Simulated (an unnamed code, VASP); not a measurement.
## GePd: VASP beside the unnamed code

Wanted: the spread between two codes on one cell, functional and k mesh. The cell is taken from a series of runs on this material, whose earlier steps may have relaxed, scaled, displaced or heated it; both programs get it as it stands.

Program: the unnamed code. Level of theory: plane waves, with VASP 6.6.1 beside it; PBE. Results are calculated unless marked as measured.

## 1. Set-up

The structure is orthorhombic, space group Pnma (No. 62). The conventional cell has a = 5.782 Å, b = 3.481 Å, c = 6.259 Å, α = 90.00°, β = 90.00°, γ = 90.00°. Nearest to Ge lie 5 Pd at 2.36 to 2.63 Å. Nearest to Pd lie 5 Ge at 2.36 to 2.63 Å. Farther neighbours are not listed.

Structure file:

```cif
data_structure
_symmetry_space_group_name_H-M 'P 1'
_symmetry_Int_Tables_number 1
_cell_length_a 7.1619
_cell_length_b 6.7490
_cell_length_c 6.7490
_cell_angle_alpha 62.099
_cell_angle_beta 104.519
_cell_angle_gamma 75.481
_cell_volume 251.95
loop_
_atom_site_label
_atom_site_type_symbol
_atom_site_fract_x
_atom_site_fract_y
_atom_site_fract_z
_atom_site_occupancy
Ge1 Ge 0.57500 0.18250 0.00750 1
Ge2 Ge 0.57500 0.68250 0.50750 1
Ge3 Ge 0.42500 0.31750 0.49250 1
Ge4 Ge 0.42500 0.81750 0.99250 1
Ge5 Ge 0.07500 0.24250 0.06750 1
Ge6 Ge 0.07500 0.74250 0.56750 1
Ge7 Ge 0.92500 0.25750 0.43250 1
Ge8 Ge 0.92500 0.75750 0.93250 1
Pd9 Pd 0.16600 0.29450 0.71050 1
Pd10 Pd 0.16600 0.79450 0.21050 1
Pd11 Pd 0.83400 0.20550 0.78950 1
Pd12 Pd 0.83400 0.70550 0.28950 1
Pd13 Pd 0.66600 0.03950 0.45550 1
Pd14 Pd 0.66600 0.53950 0.95550 1
Pd15 Pd 0.33400 0.46050 0.04450 1
Pd16 Pd 0.33400 0.96050 0.54450 1
```

## 2. The unnamed code: single point, PBE

Unnamed-code runs on PAW files that the input asks for by source.

A single point takes one fixed geometry, so differences don't come from the geometry; what else differs is listed under the comparison.

input.yaml

```yaml
crystal:
  lattice:
    - [0.0, 3.481, 6.259]
    - [-5.782, 3.481, 0.0]
    - [-5.782, -3.481, 0.0]
  atoms:
    - { symbol: Ge, position: [0.575, 0.1825, 0.0075] }
    - { symbol: Ge, position: [0.575, 0.6825, 0.5075] }
    - { symbol: Ge, position: [0.425, 0.3175, 0.4925] }
    - { symbol: Ge, position: [0.425, 0.8175, 0.9925] }
    - { symbol: Ge, position: [0.075, 0.2425, 0.0675] }
    - { symbol: Ge, position: [0.075, 0.7425, 0.5675] }
    - { symbol: Ge, position: [0.925, 0.2575, 0.4325] }
    - { symbol: Ge, position: [0.925, 0.7575, 0.9325] }
    - { symbol: Pd, position: [0.166, 0.2945, 0.7105] }
    - { symbol: Pd, position: [0.166, 0.7945, 0.2105] }
    - { symbol: Pd, position: [0.834, 0.2055, 0.7895] }
    - { symbol: Pd, position: [0.834, 0.7055, 0.2895] }
    - { symbol: Pd, position: [0.666, 0.0395, 0.4555] }
    - { symbol: Pd, position: [0.666, 0.5395, 0.9555] }
    - { symbol: Pd, position: [0.334, 0.4605, 0.0445] }
    - { symbol: Pd, position: [0.334, 0.9605, 0.5445] }
kpoints:
  mp_grid: { grid: [10, 10, 10] }
scf:
  occupations: { method: fermi_dirac, width: 0.08 }
  n_extra_bands: 12
hamiltonian:
  xc: pbe
  pseudopotentials: { kind: paw, source: dft }
output:
  forces: true
  core_levels:
    shells: { Pd: ["3d"] }
    counted_from: fermi_level
    add_spin: false
```

Launch:

```bash
dft run input.yaml --threads 4 --pin off --max-ram 10240MiB --backend cpu --events-out ev --progress --plain --runs-dir out
```

Numbers of over 12 decimals in the logs are rounded to 6 here.

What it wrote:

```text
scf.n_extra_bands = 12 over 128 filled bands (N_el = 256.0): the run solves 140 bands
Engine: dft, aarch64-unknown-linux-gnu
Pseudopotentials: kind: paw
Pseudopotential: Ge, paw, valence charge 14, recommended cutoff 820 eV (normal), Ge.paw
Pseudopotential: Pd, paw, valence charge 18, recommended cutoff 600 eV (normal), Pd.paw
Functional definition: PBE
  parameter kappa = 0.804
  parameter beta = 0.066725
  exchange = pbe_x(kappa = kappa, mu = beta*pi^2/3)
  correlation = pbe_c(beta = beta)
Crystal: 16 atoms, lattice volume = 251.952 Å³
Basis set: ecut = 820 eV, 13415 PW (Γ), exchange–correlation on 144×128×128 points (8 copies of the dense FFT grid, shifted against one another)
Bands: 140, of which v1, the nominal top of the filled ones, is band 128 counted from 1 (127 counted from 0)
Symmetry: 16 space group operations
Space group: Pnma (ITA 62), of the structure as read, at distance tolerance 6.3e-5 Å
k-points: 171 of 1000
Non-local potential: Ge, projectors of the file, l = 0: 2, l = 1: 2, l = 2: 2, l = 3: 2
Non-local potential: Pd, projectors of the file, l = 0: 3, l = 1: 3, l = 2: 2, l = 3: 2
PAW form: soft (Blöchl's): semilocal exchange-correlation on the pseudo side does not see the compensation charge
PAW one-centre angular grid: Ge, 590 points (default); XC on 64 Gauss nodes
PAW one-centre angular grid: Pd, 590 points (default); XC on 119 of its mesh's 427 points in the sphere
Initial density: superposition of atomic densities (chi_scale 0.1, normalization cell, long waves kept (reshape's long-wave potential 0.00 eV rms))
Initial wavefunctions: pseudopotential atomic-orbital guess
Functional: x = pbe(κ = 0.804, μ = 0.219515), c = pbe(β = 0.066725)
SCF iter   1: F=—  HF=-90219.296257 eV  |F-HF|=—  |Δ(HF+E_count)|=         —  Δρ=2.03e-1  dr2=1.50e2  ethr=3.10e-3  ⟨swp⟩=6.0  Hψ=92069  notcnv=0
preconditioner: auto → Kerker (q_TF=auto, 2.736 Å⁻¹)  [metal: Δε(μ)=0.003 eV  Ē_g=15.689 eV  σ=0.080 eV  W_gap=0.01  n_scr=82 (ndim 8)  ℏωp=32.4 eV  f_vac=0.000  D(μ)=6.76/eV (n_scr^D=46)]
SCF iter   2: F=—  HF=-90196.900452 eV  |F-HF|=—  |Δ(HF+E_count)|=    2.24e1  Δρ=7.40e-2  dr2=2.20e1  ethr=3.10e-3  ⟨swp⟩=3.4  Hψ=54626  notcnv=0  defer=13
SCF iter   3: F=—  HF=-90193.161162 eV  |F-HF|=—  |Δ(HF+E_count)|=    3.74e0  Δρ=2.15e-2  dr2=1.03e0  ethr=3.10e-3  ⟨swp⟩=3.0  Hψ=40108  notcnv=0  defer=99
SCF iter   4: F=—  HF=-90192.900454 eV  |F-HF|=—  |Δ(HF+E_count)|=   2.61e-1  Δρ=5.07e-3  dr2=6.66e-2  ethr=4.04e-4  ⟨swp⟩=3.2  Hψ=48921  notcnv=0  defer=108
SCF iter   5: F=—  HF=-90192.885796 eV  |F-HF|=—  |Δ(HF+E_count)|=   1.47e-2  Δρ=2.33e-3  dr2=1.50e-2  ethr=2.60e-5  ⟨swp⟩=2.1  Hψ=42940  notcnv=0  defer=107
SCF iter   6: F=—  HF=-90192.883580 eV  |F-HF|=—  |Δ(HF+E_count)|=   2.22e-3  Δρ=7.72e-4  dr2=1.58e-3  ethr=5.85e-6  ⟨swp⟩=2.7  Hψ=53763  notcnv=0  defer=107
SCF iter   7: F=—  HF=-90192.883497 eV  |F-HF|=—  |Δ(HF+E_count)|=   8.31e-5  Δρ=2.85e-4  dr2=2.10e-4  ethr=6.16e-7  ⟨swp⟩=2.1  Hψ=37981  notcnv=0  defer=107
SCF iter   8: F=—  HF=-90192.883484 eV  |F-HF|=—  |Δ(HF+E_count)|=   1.28e-5  Δρ=1.32e-4  dr2=3.44e-5  ethr=8.22e-8  ⟨swp⟩=2.2  Hψ=44067  notcnv=0  defer=107
SCF iter   9: F=—  HF=-90192.883401 eV  |F-HF|=—  |Δ(HF+E_count)|=   8.35e-5  Δρ=1.60e-5  dr2=7.85e-7  ethr=1.34e-8  ⟨swp⟩=2.3  Hψ=41526  notcnv=0  defer=107
SCF iter  10: F=-90192.883401 eV  HF=-90192.883401 eV  |F-HF|=1.02e-8  |Δ(HF+E_count)|=   9.83e-8  Δρ=3.29e-6  dr2=2.84e-8  ethr=3.91e-11  ⟨swp⟩=11.8  Hψ=139955  notcnv=0
SCF 1 converged in 10 iterations: F = -90192.883401 eV  dr2 = 2.84e-8
  greatest PAW one-centre occupation: 0.995 electrons in one spin orbital (limit 2), on the Pd atom at site 15 (counted from 0), in its partial waves of l = 0
── core hole 1/1: 3d of Pd 8 ──
── 3d of Pd 8: 336.598 eV over the cell without the hole, in 12 iterations ──
SCF converged after 10 iterations
Free energy (F): -90192.883401 eV
Harris-Foulkes:  -90192.883401 eV  (|F-HF|=1.02e-8)
Internal energy: -90192.794179 eV  (E = F + TS)
E sigma→0 (E₀):  -90192.838790 eV
Entropy (-TS):   -0.089222 eV (-5.576 meV/atom)
Fermi energy:    17.318488 eV
--- Per-component energies (eV) ---
  E_band       = -1894.772071
  E_kinetic    = 9715.980705
  E_local      = -31893.697499  (includes V_loc(G=0)·N_el)
  E_nonlocal   = -382.246900
  E_hartree    = 11625.406296
  E_xc         = -3400.034609
  E_vxc        = -3323.577633  (∫ρ·V_xc dr)
  E_paw        = -42383.357678  (= ΣΔE_a)
  E_vpaw       = 737.935589  (= ΣTr[D̂ρ^β])
  E_aug_tail   = -0.001073  (compensation charges beyond the density's cutoff)
  E_ewald      = -33474.843421
  E_smearing   = -0.089222  (= −TS)
  E_closure    = 0.000000  (closes the sum)
  Σ components = -90192.883401   (vs F -90192.883401, Δ=0.00e0)
--- Forces (eV/Å), atoms counted from 1 ---
  atom   1  Ge     1.27952890     0.00000000     0.48767296
  atom   2  Ge     1.27952890     0.00000000     0.48767296
  atom   3  Ge    -1.27952890    -0.00000000    -0.48767296
  atom   4  Ge    -1.27952890    -0.00000000    -0.48767296
  atom   5  Ge    -1.27952890    -0.00000000     0.48767296
  atom   6  Ge    -1.27952890    -0.00000000     0.48767296
  atom   7  Ge     1.27952890     0.00000000    -0.48767296
  atom   8  Ge     1.27952890     0.00000000    -0.48767296
  atom   9  Pd    -0.24457347     0.00000000     2.37542158
  atom  10  Pd    -0.24457347     0.00000000     2.37542158
  atom  11  Pd     0.24457347    -0.00000000    -2.37542158
  atom  12  Pd     0.24457347    -0.00000000    -2.37542158
  atom  13  Pd     0.24457347    -0.00000000     2.37542158
  atom  14  Pd     0.24457347    -0.00000000     2.37542158
  atom  15  Pd    -0.24457347     0.00000000    -2.37542158
  atom  16  Pd    -0.24457347     0.00000000    -2.37542158
  max |Σ_I F_I| component: 3.11e-15 eV/Å
--- Band table (eV; the first three rows and the last of 171) ---
  k-point 0: bands = [... 124 lower, 15.1350, 15.3534, 16.3786, 17.1920, 17.3544, 17.9745, 19.6750, 19.6750, ... 8 higher]
  k-point 1: bands = [... 124 lower, 15.3515, 15.4949, 16.3081, 16.8727, 17.6658, 18.1028, 19.0150, 19.2242, ... 8 higher]
  k-point 2: bands = [... 124 lower, 15.7072, 15.7833, 16.2279, 16.5153, 17.8821, 18.2407, 18.5573, 18.6639, ... 8 higher]
  k-point 170: bands = [... 124 lower, 15.9219, 15.9219, 16.5318, 16.5318, 17.6327, 17.6327, 18.7786, 18.7786, ... 8 higher]
--- Core levels from the Fermi level (as output.core_levels.counted_from types it; a hole's nearest image at 6.7 Å) ---
  the holes have no spin, as output.core_levels.add_spin types it
  atom         alike  shell      binding/eV   shift/eV difference/eV images/eV   SCF
  Pd 8             8     3d         336.598     +0.000       336.598         –    12
  the dataset of Pd with a 3d hole: scattering error 0.005 eV; free atom: Dirac core, large and small components
  the two lines of Pd's 3d: 3d3/2 +3.207 eV and 3d5/2 -2.138 eV off its levels, 2 : 3 in strength
```

It took 48 min on 4 threads of Arm Neoverse V1, shared host; peak memory 9.5 GiB.

## 3. VASP: single point, PBE

The same cell, functional, mesh and smearing now go to VASP, with its own data sets.

Lines of VASP's logs that name or quote its potential files are left out.

INCAR

```
SYSTEM = GePd
PREC = Accurate
ENCUT = 410
EDIFF = 1E-06
NELM = 120
ISMEAR = -1
SIGMA = 0.08
LREAL = .FALSE.
ALGO = Normal
GGA = PE
NBANDS = 119
LASPH = .TRUE.
LORBIT = 11
LWAVE = .FALSE.
LCHARG = .FALSE.
ISIF = 2
GGA_COMPAT = .FALSE.
KPAR = 4
```

POSCAR

```
GePd
1.0
    0.0000000000      3.4810000000      6.2590000000
   -5.7820000000      3.4810000000      0.0000000000
   -5.7820000000     -3.4810000000      0.0000000000
Ge Pd
8 8
Direct
    0.5750000000      0.1825000000      0.0075000000
    0.5750000000      0.6825000000      0.5075000000
    0.4250000000      0.3175000000      0.4925000000
    0.4250000000      0.8175000000      0.9925000000
    0.0750000000      0.2425000000      0.0675000000
    0.0750000000      0.7425000000      0.5675000000
    0.9250000000      0.2575000000      0.4325000000
    0.9250000000      0.7575000000      0.9325000000
    0.1660000000      0.2945000000      0.7105000000
    0.1660000000      0.7945000000      0.2105000000
    0.8340000000      0.2055000000      0.7895000000
    0.8340000000      0.7055000000      0.2895000000
    0.6660000000      0.0395000000      0.4555000000
    0.6660000000      0.5395000000      0.9555000000
    0.3340000000      0.4605000000      0.0445000000
    0.3340000000      0.9605000000      0.5445000000
```

KPOINTS

```
Automatic mesh
0
Gamma
10 10 10
0 0 0
```

The projector-augmented-wave data sets are Ge_d and Pd (PBE family, release 64).

Launch:

```bash
mpirun -np 4 vasp_std
```

What it wrote:

```text
[banner, memory and clock lines left out]
running    4 mpi-ranks, on    1 nodes
 distrk:  each k-point on    1 cores,    4 groups
 distr:  one band on    1 cores,    1 groups

 POSCAR found type information on POSCAR GePd
 POSCAR found :  2 types and      16 ions
 LDA part: xc-table for (Slater+PW92), standard interpolation
 POSCAR, INCAR and KPOINTS ok, starting setup
 FFT: planning ... GRIDC
 FFT: planning ... GRID_SOFT
 FFT: planning ... GRID
 WAVECAR not read
 entering main loop
       N       E                     dE             d eps       ncg     rms          rms(c)
DAV:   1     0.291839010874E+04    0.29184E+04   -0.60459E+04 53856   0.369E+03
DAV:   2     0.514858300395E+03   -0.24035E+04   -0.22752E+04 40698   0.108E+03
DAV:   3    -0.337939324992E+02   -0.54865E+03   -0.51309E+03 41377   0.260E+02
DAV:   4    -0.840913450522E+02   -0.50297E+02   -0.48089E+02 46686   0.914E+01
DAV:   5    -0.859616261766E+02   -0.18703E+01   -0.18558E+01 44916   0.189E+01    0.246E+01
DAV:   6    -0.839121333757E+02    0.20495E+01   -0.10336E+01 50219   0.129E+01    0.118E+01
DAV:   7    -0.834735698495E+02    0.43856E+00   -0.16365E+00 44988   0.726E+00    0.669E+00
DAV:   8    -0.833493677649E+02    0.12420E+00   -0.41229E-01 47936   0.248E+00    0.881E-01
DAV:   9    -0.833429345129E+02    0.64333E-02   -0.47141E-02 54046   0.139E+00    0.362E-01
DAV:  10    -0.833423644699E+02    0.57004E-03   -0.83610E-03 45408   0.380E-01    0.108E-01
DAV:  11    -0.833424362999E+02   -0.71830E-04   -0.91873E-04 45758   0.146E-01    0.530E-02
DAV:  12    -0.833424637911E+02   -0.27491E-04   -0.96245E-05 47926   0.482E-02    0.159E-02
DAV:  13    -0.833424569148E+02    0.68763E-05   -0.15570E-05 37970   0.177E-02    0.477E-03
DAV:  14    -0.833424564250E+02    0.48984E-06   -0.21222E-06 28060   0.495E-03
   1 F= -.83342456E+02 E0= -.83297812E+02  d E =-.892895E-01
```

(Part 1 of 2 ends here.)

[Lines on the potential files, build, host, timing and source positions are cut from VASP's logs without a mark.]

[Logs are printed without paths, hosts, clocks, repeated set-up lines and the standing remarks that a program may print on its own settings, such as how far it seeks lower states.]

[Hosts, paths, dates, database ids (printed as entryN), source tags and the programs' standing remarks are cut or masked in the printed files.]

[VASP runs that did not converge can be left out without a line of their own.]
